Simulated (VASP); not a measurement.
# InAg (Pm-3m) in VASP: a series of runs

The runs below take InAg through relaxation of cell and atoms, with PBEsol+D4.

Program: VASP 6.6.1. These are calculated values, not measurements. Logs are shortened: lines on timing, memory, paths and dates and some standing lists are left out, and cuts for length are marked.

## Step 1: Starting point

Symmetry: Pm-3m, No. 221, cubic system. The conventional cell has a = 3.465 Å, b = 3.465 Å, c = 3.465 Å, α = 90.00°, β = 90.00°, γ = 90.00°. Around In (site symmetry m-3m) lie 8 Ag at 3.00 Å. Ag (site symmetry m-3m) is surrounded by 8 In at 3.00 Å.

The cell comes from a database or a generator and needn't be the stable form of this composition.

## Step 2: Relaxation of cell and atoms, PBEsol+D4

Contents of INCAR:

```
SYSTEM = InAg
PREC = Accurate
ENCUT = 600
EDIFF = 1E-7
ISMEAR = -1
SIGMA = 0.1
LREAL = .False.
LASPH = .True.
NELM = 80
ALGO = Normal
ISIF = 3
LWAVE = .False.
LCHARG = .False.
GGA = PS
IVDW = 13
IBRION = 2
NSW = 80
EDIFFG = -0.001
```

Contents of KPOINTS:

```
Automatic mesh
0
Gamma
  7 7 7
  0 0 0
```

Contents of POSCAR:

```
InAg
1.0
    3.4647890000      0.0000000000      0.0000000000
    0.0000000000      3.4647890000      0.0000000000
    0.0000000000      0.0000000000      3.4647890000
In Ag
1 1
Direct
    0.5000000000      0.5000000000      0.5000000000
    0.0000000000      0.0000000000      0.0000000000
```

Potentials or basis: VASP PAW PBE potentials, release 64 (In_d, Ag).

Started as:

```bash
$ cat potpaw_PBE.64/In_d/POTCAR potpaw_PBE.64/Ag/POTCAR > POTCAR
$ mpirun -np 1 vasp_std > vasp.out
```

OUTCAR:

```text
SYSTEM = InAg
   PREC = Accurate
   ENCUT = 600
   EDIFF = 1E-7
   ISMEAR = -1
   LREAL = .False.
   LASPH = .True.
   NELM = 80
   ISIF = 3
   GGA = PS
   IVDW = 13
   IBRION = 2
   NSW = 80
   EDIFFG = -0.001

 ion  position               nearest neighbor table
   1  0.500  0.500  0.500-   2 3.00   2 3.00   2 3.00   2 3.00   2 3.00   2 3.00   2 3.00   2 3.00

   2  0.000  0.000  0.000-   1 3.00   1 3.00   1 3.00   1 3.00   1 3.00   1 3.00   1 3.00   1 3.00

  LATTYP: Found a simple cubic cell.
 ALAT       =     3.4647890000

  Lattice vectors:

 A1 = (   3.4647890000,   0.0000000000,   0.0000000000)
 A2 = (   0.0000000000,   3.4647890000,   0.0000000000)
 A3 = (   0.0000000000,   0.0000000000,   3.4647890000)

Analysis of symmetry for initial positions (statically):
=====================================================================
 Subroutine PRICEL returns:
 Original cell was already a primitive cell.

 Routine SETGRP: Setting up the symmetry group for a
 simple cubic supercell.

 Subroutine GETGRP returns: Found 48 space group operations
 (whereof 48 operations were pure point group operations)
 out of a pool of 48 trial point group operations.

The static configuration has the point symmetry O_h .

Analysis of symmetry for dynamics (positions and initial velocities):
=====================================================================
 Subroutine PRICEL returns:
 Original cell was already a primitive cell.

 Routine SETGRP: Setting up the symmetry group for a
 simple cubic supercell.

 Subroutine GETGRP returns: Found 48 space group operations
 (whereof 48 operations were pure point group operations)
 out of a pool of 48 trial point group operations.

The dynamic configuration has the point symmetry O_h .

 Subroutine INISYM returns: Found 48 space group operations
 (whereof 48 operations are pure point group operations),
 and found     1 'primitive' translations

----------------------------------------------------------------------------------------

                                     Primitive cell

  volume of cell :      41.5940

  direct lattice vectors                    reciprocal lattice vectors
     3.464789000  0.000000000  0.000000000     0.288617864  0.000000000  0.000000000
     0.000000000  3.464789000  0.000000000     0.000000000  0.288617864  0.000000000
     0.000000000  0.000000000  3.464789000     0.000000000  0.000000000  0.288617864

  length of vectors
     3.464789000  3.464789000  3.464789000     0.288617864  0.288617864  0.288617864

  position of ions in fractional coordinates (direct lattice)
     0.500000000  0.500000000  0.500000000
     0.000000000  0.000000000  0.000000000

  ion indices of the primitive-cell ions
   primitive index   ion index
                 1           1
                 2           2

----------------------------------------------------------------------------------------

 KPOINTS: Automatic mesh

Automatic generation of k-mesh.
 Grid dimensions read from file:
 generate k-points for:    7    7    7

 Generating k-lattice:

  Cartesian coordinates                     Fractional coordinates (reciprocal lattice)
     0.041231123  0.000000000  0.000000000     0.142857143  0.000000000  0.000000000
     0.000000000  0.041231123  0.000000000     0.000000000  0.142857143  0.000000000
     0.000000000  0.000000000  0.041231123     0.000000000  0.000000000  0.142857143

  Length of vectors
     0.041231123  0.041231123  0.041231123

  Shift w.r.t. Gamma in fractional coordinates (k-lattice)
     0.000000000  0.000000000  0.000000000

 Subroutine IBZKPT returns following result:
 ===========================================

 Found     20 irreducible k-points:

 Following reciprocal coordinates:
            Coordinates               Weight
  0.000000  0.000000  0.000000      1.000000
  0.142857  0.000000  0.000000      6.000000
  0.285714  0.000000  0.000000      6.000000
  0.428571  0.000000  0.000000      6.000000
  0.142857  0.142857  0.000000     12.000000
  0.285714  0.142857  0.000000     24.000000
[... 30 lines left out ...]
   TEBEG  =    0.0;   TEEND  =   0.0 temperature during run
   PSTRESS=    0.0 pullay stress
   NELECT =      24.0000    total number of electrons
   NUPDOWN=      -1.0000    fix difference up-down
   EMIN   =  10.00;   EMAX   =-10.00  energy-range for DOS
   EFERMI =   0.00;   METHOD = LEGACY
   ISMEAR =    -1;   SIGMA  =   0.10  broadening in eV -4-tet -1-fermi 0-gaus
   EFERMI_NEDOS =   21; number of points for ismear=-14 and -15
   IALGO  =     38    algorithm
   IMIX   =      4    mixing-type and parameters
     AMIX     =   0.40;   BMIX     =  1.00
     AMIX_MAG =   1.60;   BMIX_MAG =  1.00
  volume/ion in A,a.u.               =      20.80       140.34
  Fermi-wavevector in a.u.,A,eV,Ry     =   1.362914  2.575534 25.273292  1.857535
  Thomas-Fermi vector in A             =   2.489362
   LORBIT       =      0    0 simple, 1 ext, 2 COOP (PROOUT), +10 PAW based schemes
   GGA     = PS    functional components
   LHFCALC =     F    Hartree Fock is set to
   AEXX    =    0.0000 exact exchange contribution
   IVDW    =    13    specifies the selected vdW correction
   LEPSILON=     F    determine dielectric tensor
   LRPA    =     F    only Hartree local field effects (RPA)
 conjugate gradient relaxation of ions
 non-spin polarized calculation
  energy-cutoff  :      600.00
  volume of cell :       41.59
 maximum number of plane-waves:      1403
 NGX is ok and might be reduce to    28
   NGX = 13   NGY = 13   NGZ = 13

--------------------------------------- Ionic step        1  -------------------------------------------

 number of electron      24.0000007 magnetization

 Free energy of the ion-electron system (eV)
  ---------------------------------------------------
  ext. energy  EPLUGINS =         0.00000000
  ---------------------------------------------------
  free energy    TOTEN  =        -6.23112574 eV

  energy without entropy =       -6.20097196  energy(sigma->0) =       -6.21604885

------------------------ aborting loop because EDIFF is reached ----------------------------------------

  DFT-D4 for vdW energy calculation

  Edisp (eV):   -0.53851

  FORCE on cell =-STRESS in cart. coord.  units (eV):
  Direction    XX          YY          ZZ          XY          YZ          ZX
  --------------------------------------------------------------------------------------
  -------------------------------------------------------------------------------------
  Total      -1.20284    -1.20284    -1.20284     0.00000    -0.00000    -0.00000
  in kB     -46.33266   -46.33266   -46.33266     0.00000    -0.00000    -0.00000
  external pressure =      -46.33 kB  Pullay stress =        0.00 kB
[... 97 lines left out ...]
  FREE ENERGIE OF THE ION-ELECTRON SYSTEM (eV)
  ---------------------------------------------------
  free  energy   TOTEN  =        -6.8133669113 eV

  energy  without entropy=       -6.7859507544  energy(sigma->0) =       -6.79965883

[... ionic steps 4 to 13 ...]

--------------------------------------- Ionic step       14  -------------------------------------------

 number of electron      23.9999992 magnetization

------------------------ aborting loop because EDIFF is reached ----------------------------------------

  DFT-D4 for vdW energy calculation

  Edisp (eV):   -0.57543
[... 69 lines left out ...]
  energy  without entropy=       -6.7859193215  energy(sigma->0) =       -6.79964115

--------------------------------------- Ionic step       16  -------------------------------------------

 number of electron      23.9999992 magnetization

 Free energy of the ion-electron system (eV)
  ---------------------------------------------------
  ext. energy  EPLUGINS =         0.00000000
  ---------------------------------------------------
  free energy    TOTEN  =        -6.23745166 eV

  energy without entropy =       -6.21003056  energy(sigma->0) =       -6.22374111

 E-fermi :   9.2383     XC(G=0): -11.8138

 val. band max:        9.1581705482   @ k =   0.4286   0.4286   0.2857
 cond. band min:       9.5117060316   @ k =   0.2857   0.2857   0.0000
 fundamental gap:      0.3535354834
 Fermi energy:         9.2382637976

 k-point     1 :       0.0000    0.0000    0.0000
  band No.  band energies     occupation
      1      -5.5518      2.00000
      2      -5.5518      2.00000
      3      -5.2423      2.00000
      4      -5.2423      2.00000
      5      -5.2423      2.00000
      6      -0.7102      2.00000
[... 8 lines left out ...]
     15      16.1861      0.00000
     16      18.0255      0.00000
[... 392 lines left out ...]
  FREE ENERGIE OF THE ION-ELECTRON SYSTEM (eV)
  ---------------------------------------------------
  free  energy   TOTEN  =        -6.8133670202 eV

  energy  without entropy=       -6.7859459189  energy(sigma->0) =       -6.79965647

 reached required accuracy - stopping structural energy minimisation
```

It took 2.8 min on 1 thread of AMD EPYC 7R13, shared host; peak memory 0.14 GiB.

What came out:

| Item | Value |
| --- | --- |
| Free energy | -6.8134 eV |
| Relaxed volume | 19.39 Å³/atom |
| Relaxed cell | a = 3.385 Å, b = 3.385 Å, c = 3.385 Å, α = 90.00°, β = 90.00°, γ = 90.00° |
| Space group after relaxing (to 0.05 Å) | Pm-3m (No. 221) |
| Energy gained by relaxing | 21.9 meV/atom |
| Ionic steps | 16 |
| Pressure after relaxing | 0.0 GPa |
| Band gap on the k mesh | none (metal or under the smearing width) |
| Dispersion energy per atom | -0.288 eV |

The path:
```tsv
step	energy change (eV)	largest force (eV/Å)	pressure (GPa)	volume (Å³)
1	0.0000	0.0000	-4.63	41.59
2	-0.0404	0.0000	1.56	38.08
3	-0.0437	0.0000	0.01	38.78
4	-0.0437	0.0000	-0.09	38.84
5	-0.0437	0.0000	-0.10	38.84
6	-0.0437	0.0000	-0.10	38.83
7	-0.0437	0.0000	-0.09	38.83
8	-0.0437	0.0000	-0.09	38.83
9	-0.0437	0.0000	-0.10	38.83
10	-0.0437	0.0000	-0.10	38.83
11	-0.0437	0.0000	-0.09	38.83
12	-0.0437	0.0000	-0.09	38.83
13	-0.0437	0.0000	-0.09	38.83
14	-0.0437	0.0000	-0.07	38.82
15	-0.0437	0.0000	-0.04	38.81
16	-0.0437	0.0000	0.00	38.79
```

Final structure:
```cif
data_structure
_symmetry_space_group_name_H-M 'P 1'
_symmetry_Int_Tables_number 1
_cell_length_a 3.3851
_cell_length_b 3.3851
_cell_length_c 3.3851
_cell_angle_alpha 90.000
_cell_angle_beta 90.000
_cell_angle_gamma 90.000
_cell_volume 38.79
loop_
_atom_site_label
_atom_site_type_symbol
_atom_site_fract_x
_atom_site_fract_y
_atom_site_fract_z
_atom_site_occupancy
In1 In 0.50000 0.50000 0.50000 1
Ag1 Ag 0.00000 0.00000 0.00000 1
```

Caveat: the PAW data sets were made with another functional, which shifts forces and pressure a little; pairwise dispersion overbinds metals, which lowers pressure and volume.

(Part 1 of 2 ends here.)
